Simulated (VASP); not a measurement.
## Relaxed cell of TePd: a test of cutoff and mesh

Aim: test the relaxed volume of TePd against cutoff and mesh. The starting structure is a measured crystal structure from the Crystallography Open Database.

Method: Kohn-Sham DFT with plane waves and PAW; PBEsol, in VASP 6.6.1.

### Step 1. The starting structure

Symmetry: P6_3/mmc, No. 194, hexagonal system. The conventional cell has a = 4.152 Å, b = 4.152 Å, c = 5.672 Å, α = 90.00°, β = 90.00°, γ = 120.00°. Te has 6 Pd at 2.79 Å nearest. Pd has 6 Te at 2.79 Å and 2 Pd at 2.84 Å nearest. Farther neighbours and most contacts between anions are not listed.

### Step 2. Reference relaxation

The input, INCAR:

```
SYSTEM = TePd
PREC = Accurate
ENCUT = 450
EDIFF = 1E-06
NELM = 100
ISMEAR = 1
SIGMA = 0.15
LREAL = .FALSE.
ALGO = Normal
GGA = PS
NBANDS = 22
LORBIT = 11
LWAVE = .FALSE.
LCHARG = .FALSE.
KPAR = 4
IBRION = 2
NSW = 50
ISIF = 3
EDIFFG = -0.01
```

The input, POSCAR:

```
TePd
1.0
    4.1521000000      0.0000000000      0.0000000000
   -2.0760500000      3.5958240791      0.0000000000
    0.0000000000      0.0000000000      5.6719000000
Te Pd
2 2
Direct
    0.6666666667      0.3333333333      0.7500000000
    0.3333333333      0.6666666667      0.2500000000
    0.0000000000      0.0000000000      0.5000000000
    0.0000000000      0.0000000000      0.0000000000
```

The input, KPOINTS:

```
Automatic mesh
0
Gamma
10 10 6
0 0 0
```

Potentials, in the order of the species: Te and Pd (PBE family, release 64).

Run with:

```bash
mpirun -np 4 vasp_std
```

What it wrote:

```text
[banner, memory and clock lines left out]
running    4 mpi-ranks, on    1 nodes
 distrk:  each k-point on    1 cores,    4 groups
 distr:  one band on    1 cores,    1 groups

 POSCAR found type information on POSCAR TePd
 POSCAR found :  2 types and       4 ions
|                                                                             |
|               ----> ADVICE to this user running VASP <----                  |
|                                                                             |
|     You enforced a specific xc type in the INCAR file but a different       |
|     [... a line on the potential file left out ...]
|     I HOPE YOU KNOW WHAT YOU ARE DOING!                                     |
|                                                                             |

 LDA part: xc-table for (Slater+PW92), standard interpolation
 POSCAR, INCAR and KPOINTS ok, starting setup
 FFT: planning ... GRIDC
 FFT: planning ... GRID_SOFT
 FFT: planning ... GRID
 WAVECAR not read
 entering main loop
       N       E                     dE             d eps       ncg     rms          rms(c)
DAV:   1     0.155970665310E+03    0.15597E+03   -0.12814E+04  2472   0.114E+03
DAV:   2    -0.142127126248E+02   -0.17018E+03   -0.15950E+03  2788   0.243E+02
DAV:   3    -0.207158349374E+02   -0.65031E+01   -0.63721E+01  2934   0.475E+01
DAV:   4    -0.208109651819E+02   -0.95130E-01   -0.95099E-01  2906   0.621E+00
DAV:   5    -0.208128223807E+02   -0.18572E-02   -0.18571E-02  2980   0.818E-01    0.157E+01
DAV:   6    -0.205842125578E+02    0.22861E+00   -0.72327E-01  2584   0.799E+00    0.926E+00
DAV:   7    -0.205406080037E+02    0.43605E-01   -0.29057E-01  2584   0.528E+00    0.267E+00
DAV:   8    -0.205018852581E+02    0.38723E-01   -0.15321E-01  2566   0.392E+00    0.108E+00
DAV:   9    -0.205022249721E+02   -0.33971E-03   -0.53218E-03  2908   0.430E-01    0.796E-01
DAV:  10    -0.205017240990E+02    0.50087E-03   -0.49519E-03  2632   0.570E-01    0.262E-01
DAV:  11    -0.205014568378E+02    0.26726E-03   -0.36708E-04  2800   0.204E-01    0.207E-01
DAV:  12    -0.205014270912E+02    0.29747E-04   -0.94224E-05  2698   0.630E-02    0.751E-02
DAV:  13    -0.205014201003E+02    0.69909E-05   -0.89915E-06  2890   0.230E-02    0.223E-02
DAV:  14    -0.205014177395E+02    0.23609E-05   -0.36789E-06  2272   0.176E-02    0.748E-03
DAV:  15    -0.205014173859E+02    0.35357E-06   -0.11802E-06  1346   0.868E-03
   1 F= -.20501417E+02 E0= -.20500316E+02  d E =-.205014E+02
[...]
2 F= -.20502561E+02 E0= -.20501459E+02  d E =-.114316E-02
[...]
3 F= -.20504275E+02 E0= -.20503170E+02  d E =-.285802E-02
[...]
4 F= -.20505334E+02 E0= -.20504282E+02  d E =-.105812E-02
 trial-energy change:   -0.001058  1 .order   -0.001077   -0.001573   -0.000580
 step:   1.5756(harm=  1.4471)  dis= 0.00000  next Energy=   -20.505537 (dE=-0.126E-02)
 bond charge predicted
       N       E                     dE             d eps       ncg     rms          rms(c)
DAV:   1    -0.205071055448E+02   -0.17716E-02   -0.83954E-02  2596   0.193E+00    0.227E-01
DAV:   2    -0.205058645906E+02    0.12410E-02   -0.27435E-03  2636   0.529E-01    0.123E-01
DAV:   3    -0.205055606822E+02    0.30391E-03   -0.53431E-04  2800   0.222E-01    0.638E-02
DAV:   4    -0.205054581330E+02    0.10255E-03   -0.17072E-04  2724   0.974E-02    0.216E-02
DAV:   5    -0.205054574126E+02    0.72039E-06   -0.14033E-05  2918   0.256E-02    0.146E-02
DAV:   6    -0.205054571437E+02    0.26893E-06   -0.95724E-07  1412   0.762E-03
   5 F= -.20505457E+02 E0= -.20504439E+02  d E =-.118174E-02
 curvature:  -0.81 expect dE=-0.174E-04 dE for cont linesearch -0.158E-04
 trial: gam= 0.00000 g(F)=  0.174E-47 g(S)=  0.215E-04 ort =-0.200E-03 (trialstep = 0.105E+01)
 search vector abs. value=  0.215E-04
 reached required accuracy - stopping structural energy minimisation
```

Run time: 1.9 min. Hardware: 4 MPI ranks of AMD EPYC 7R43, shared host; peak memory 0.82 GiB.

Lines that name or quote the potential files are left out of all logs, and their timing lines are given in words.

OUTCAR, selected parts (step 2):

```text
ion  position               nearest neighbor table
   1  0.667  0.333  0.750-   3 2.79   4 2.79   3 2.79   4 2.79   3 2.79   4 2.79
   2  0.333  0.667  0.250-   3 2.79   4 2.79   3 2.79   4 2.79   3 2.79   4 2.79
   3  0.000  0.000  0.500-   1 2.79   2 2.79   1 2.79   2 2.79   1 2.79   2 2.79   4 2.84   4 2.84

  LATTYP: Found a hexagonal cell.
 ALAT       =     4.1521000000
 C/A-ratio  =     1.3660316466

 Subroutine GETGRP returns: Found 24 space group operations
 (whereof 12 operations were pure point group operations)

The static configuration has the point symmetry D_3d.
 The point group associated with its full space group is D_6h.

 Found     56 irreducible k-points:

   k-points           NKPTS =     56   k-points in BZ     NKDIM =     56   number of bands    NBANDS=     22

   dimension x,y,z NGX =    30 NGY =   30 NGZ =   40
   dimension x,y,z NGXF=    60 NGYF=   60 NGZF=   80

   ENCUT  =  450.0 eV  33.07 Ry    5.75 a.u.   7.18  7.18  9.81*2*pi/ulx,y,z

   NELECT =      32.0000    total number of electrons

 k-points in reciprocal lattice and weights: Automatic mesh
   0.00000000  0.00000000  0.00000000       0.002
   0.10000000 -0.00000000  0.00000000       0.010
   0.20000000 -0.00000000  0.00000000       0.010
   0.30000000 -0.00000000  0.00000000       0.010
   0.40000000 -0.00000000  0.00000000       0.010
   0.50000000  0.00000000  0.00000000       0.005
   0.10000000  0.10000000  0.00000000       0.010
   0.20000000  0.10000000  0.00000000       0.020
   0.30000000  0.10000000  0.00000000       0.020
[...]
0.40000000  0.20000000  0.50000000       0.010
   0.30000000  0.30000000  0.50000000       0.010

 average (electrostatic) potential at core
       1 -85.8364       2 -85.8364       3 -71.4905       4 -71.4905

 E-fermi :   9.1633

 k-point     1 :       0.0000    0.0000    0.0000
  band No.  band energies     occupation
    ...
     11       7.0544      2.00000
     12       7.0544      2.00000
     13       8.0552      2.00000
     14       8.0552      2.00000
     15       9.0159      2.04640
     16       9.7205     -0.00000
     17      10.9659     -0.00000
     18      10.9659     -0.00000
     19      11.3981     -0.00000
     20      12.5057      0.00000
    ...

 k-point     2 :       0.1000   -0.0000    0.0000
  band No.  band energies     occupation
    ...
     11       7.0350      2.00000
     12       7.0546      2.00000
     13       7.5446      2.00000
     14       7.9596      2.00000
     15       8.9515      2.06267
     16       9.8672     -0.00000
     17      10.2375     -0.00000
     18      10.9057     -0.00000
     19      12.1934      0.00000
     20      13.1648      0.00000
    ...

 k-point     3 :       0.2000   -0.0000    0.0000
  band No.  band energies     occupation
    ...
     11       6.8210      2.00000
     12       6.9955      2.00000
     13       7.0559      2.00000
     14       7.6218      2.00000
     15       8.7214      2.00025
     16       9.3644     -0.06738
     17      10.1148     -0.00000
     18      10.9335     -0.00000
     19      12.7255      0.00000
     20      14.0720      0.00000
    ...

  Total       -0.0121334     -0.0121334      0.0385689     -0.0000000     -0.0000000      0.0000000
  in kB       -0.2313821     -0.2313821      0.7355045     -0.0000000     -0.0000000      0.0000000
  external PRESSURE =       0.0909134 kB  Pullay stress =       0.0000000 kB

  energy-cutoff  :      450.00
  volume of cell :       84.02
      direct lattice vectors                 reciprocal lattice vectors
     4.159541174 -0.000000000  0.000000000     0.240411131  0.138801431  0.000000000
    -2.079770587  3.602268325 -0.000000000     0.000000000  0.277602863  0.000000000
    -0.000000000 -0.000000000  5.607140662    -0.000000000  0.000000000  0.178344019

 POSITION                                       TOTAL-FORCE (eV/Angst)
 -----------------------------------------------------------------------------------
      2.07977      1.20076      4.20536        -0.000000     -0.000000      0.000000
     -0.00000      2.40151      1.40179         0.000000      0.000000      0.000000
     -2.07977      3.60227      2.80357        -0.000000     -0.000000      0.000000
     -2.07977      3.60227     -0.00000         0.000000     -0.000000      0.000000
 -----------------------------------------------------------------------------------
    total drift:                               -0.000000      0.000000     -0.000000

  FREE ENERGIE OF THE ION-ELECTRON SYSTEM (eV)
  ---------------------------------------------------
  free  energy   TOTEN  =       -20.5054571437 eV

  energy  without entropy=      -20.5024017088  energy(sigma->0) =      -20.50443867

 reached required accuracy - stopping structural energy minimisation

 total charge
# of ion       s       p       d       tot
------------------------------------------
    1        1.401   1.823   0.080   3.303
    2        1.401   1.823   0.080   3.303
    3        0.427   0.476   8.615   9.519
    4        0.427   0.476   8.615   9.519
--------------------------------------------------
tot          3.656   4.599  17.389  25.644

[... 3 further parts left out ...]
```

The PAW data sets were made with PBE, which is usual practice but a small mismatch for other functionals. The run keeps the 24 symmetry operations of its start, so it cannot find a distortion of lower symmetry.

The reference relaxation ends at 21.004 Å³ an atom.

### Step 3. Relaxation with a cutoff of 250 eV

Against step 2 the input has ENCUT = 250.

INCAR: that of step 2 with these lines changed.

```diff
@@ -2,3 +2,3 @@
 PREC = Accurate
-ENCUT = 450
+ENCUT = 250
 EDIFF = 1E-06
```

POSCAR is that of step 2.

KPOINTS is that of step 2.

Run with:

```bash
mpirun -np 4 vasp_std
```

What it wrote:

```text
[banner, memory and clock lines left out]
running    4 mpi-ranks, on    1 nodes
[...]
[... a notice as in an earlier step ...]

 LDA part: xc-table for (Slater+PW92), standard interpolation
 POSCAR, INCAR and KPOINTS ok, starting setup
[...]
entering main loop
       N       E                     dE             d eps       ncg     rms          rms(c)
DAV:   1     0.961868465446E+02    0.96187E+02   -0.89782E+03  2632   0.690E+02
DAV:   2    -0.169663718007E+02   -0.11315E+03   -0.10682E+03  2918   0.183E+02
DAV:   3    -0.207624361488E+02   -0.37961E+01   -0.37425E+01  2902   0.332E+01
DAV:   4    -0.208136639065E+02   -0.51228E-01   -0.51202E-01  2838   0.414E+00
[...]
DAV:  13    -0.205059545989E+02    0.69555E-05   -0.92151E-06  2866   0.232E-02    0.222E-02
DAV:  14    -0.205059523422E+02    0.22566E-05   -0.37456E-06  2332   0.173E-02    0.685E-03
DAV:  15    -0.205059520824E+02    0.25982E-06   -0.10300E-06  1352   0.793E-03
   1 F= -.20505952E+02 E0= -.20504846E+02  d E =-.205060E+02
[... from here on, the cycles between the ionic steps are left out ...]
   2 F= -.20496200E+02 E0= -.20495062E+02  d E =0.975241E-02
   3 F= -.20515764E+02 E0= -.20514623E+02  d E =-.981206E-02
   4 F= -.20516842E+02 E0= -.20515750E+02  d E =-.107773E-02
   5 F= -.20516994E+02 E0= -.20515933E+02  d E =-.122983E-02
[...]
reached required accuracy - stopping structural energy minimisation
```

It took 76 s on 4 MPI ranks; peak memory 0.5 GiB; 4.2 min of CPU time.

Parts of OUTCAR (step 3):

```text
  Total       -0.0174771     -0.0174771      0.0220610      0.0000000     -0.0000000      0.0000000
  in kB       -0.3360248     -0.3360248      0.4241585      0.0000000     -0.0000000      0.0000000
  external PRESSURE =      -0.0826304 kB  Pullay stress =       0.0000000 kB

 POSITION                                       TOTAL-FORCE (eV/Angst)
 -----------------------------------------------------------------------------------
      2.07299      1.19684      4.19841        -0.000000      0.000000      0.000000
     -0.00000      2.39368      1.39947         0.000000     -0.000000      0.000000
      0.00000     -0.00000      2.79894         0.000000     -0.000000      0.000000
      0.00000      0.00000      0.00000         0.000000     -0.000000      0.000000
 -----------------------------------------------------------------------------------
    total drift:                               -0.000000      0.000000     -0.000000

  FREE ENERGIE OF THE ION-ELECTRON SYSTEM (eV)
  ---------------------------------------------------
  free  energy   TOTEN  =       -20.5169939723 eV

  energy  without entropy=      -20.5138103351  energy(sigma->0) =      -20.51593276

[... 2 parts as in an earlier step ...]

[... 2 further parts left out ...]
[key lines of the parts left out:]
E-fermi :   9.3007
```

With a cutoff of 250 eV the cell ends at 20.833 Å³ an atom, -0.82 % from the reference.

### Step 4. Relaxation with a 6×6×4 mesh

Against step 2 the input has a 6×6×4 mesh.

INCAR: that of step 3 with these lines changed.

```diff
@@ -2,3 +2,3 @@
 PREC = Accurate
-ENCUT = 250
+ENCUT = 450
 EDIFF = 1E-06
```

POSCAR is that of step 3.

The input, KPOINTS:

```
Automatic mesh
0
Gamma
6 6 4
0 0 0
```

Run with:

```bash
mpirun -np 4 vasp_std
```

What it wrote:

```text
[... set-up lines as in an earlier step ...]
 entering main loop
       N       E                     dE             d eps       ncg     rms          rms(c)
DAV:   1     0.159192386683E+03    0.15919E+03   -0.12749E+04   924   0.114E+03
DAV:   2    -0.139755072137E+02   -0.17317E+03   -0.16081E+03  1058   0.243E+02
DAV:   3    -0.206887757342E+02   -0.67133E+01   -0.65363E+01  1104   0.480E+01
DAV:   4    -0.207898297526E+02   -0.10105E+00   -0.10100E+00  1076   0.631E+00
[...]
DAV:  13    -0.204749159426E+02    0.59512E-05   -0.94143E-06  1062   0.243E-02    0.137E-02
DAV:  14    -0.204749146262E+02    0.13164E-05   -0.24657E-06   716   0.141E-02    0.466E-03
DAV:  15    -0.204749144749E+02    0.15131E-06   -0.59511E-07   504   0.581E-03
   1 F= -.20474914E+02 E0= -.20470060E+02  d E =-.204749E+02
[...]
2 F= -.20476157E+02 E0= -.20471823E+02  d E =-.124270E-02
[...]
3 F= -.20477881E+02 E0= -.20473310E+02  d E =-.296631E-02
[...]
4 F= -.20478944E+02 E0= -.20474393E+02  d E =-.106303E-02
[...]
5 F= -.20479089E+02 E0= -.20474550E+02  d E =-.120817E-02
[...]
reached required accuracy - stopping structural energy minimisation
```

Run time: 71 s. Hardware: 4 MPI ranks; peak memory 0.61 GiB.

OUTCAR, selected parts (step 4):

```text
  Total       -0.0192198     -0.0192198      0.0385541     -0.0000000     -0.0000000      0.0000000
  in kB       -0.3666465     -0.3666465      0.7354775     -0.0000000     -0.0000000      0.0000000
  external PRESSURE =       0.0007282 kB  Pullay stress =       0.0000000 kB

 POSITION                                       TOTAL-FORCE (eV/Angst)
 -----------------------------------------------------------------------------------
      2.07985      1.20080      4.20356         0.000000     -0.000000      0.000000
     -0.00000      2.40161      1.40119        -0.000000      0.000000      0.000000
      0.00000      0.00000      2.80237         0.000000     -0.000000      0.000000
      0.00000      0.00000      5.60475         0.000000      0.000000      0.000000
 -----------------------------------------------------------------------------------
    total drift:                               -0.000000      0.000000     -0.000000

  FREE ENERGIE OF THE ION-ELECTRON SYSTEM (eV)
  ---------------------------------------------------
  free  energy   TOTEN  =       -20.4790889515 eV

  energy  without entropy=      -20.4654706925  energy(sigma->0) =      -20.47454953

[... 1 part as in an earlier step ...]

[... 3 further parts left out ...]
[key lines of the parts left out:]
E-fermi :   9.1266
```

With a 6×6×4 mesh the cell ends at 20.997 Å³ an atom, -0.03 % from the reference.

(Continued in part 2 of 2.)

[Lines on the potential files, build, host, timing and source positions are cut from VASP's logs without a mark.]

[Logs are printed without paths, hosts, clocks, repeated set-up lines and the standing remarks that a program may print on its own settings, such as how far it seeks lower states.]

[Hosts, paths, dates, database ids (printed as entryN), source tags and the programs' standing remarks are cut or masked in the printed files.]
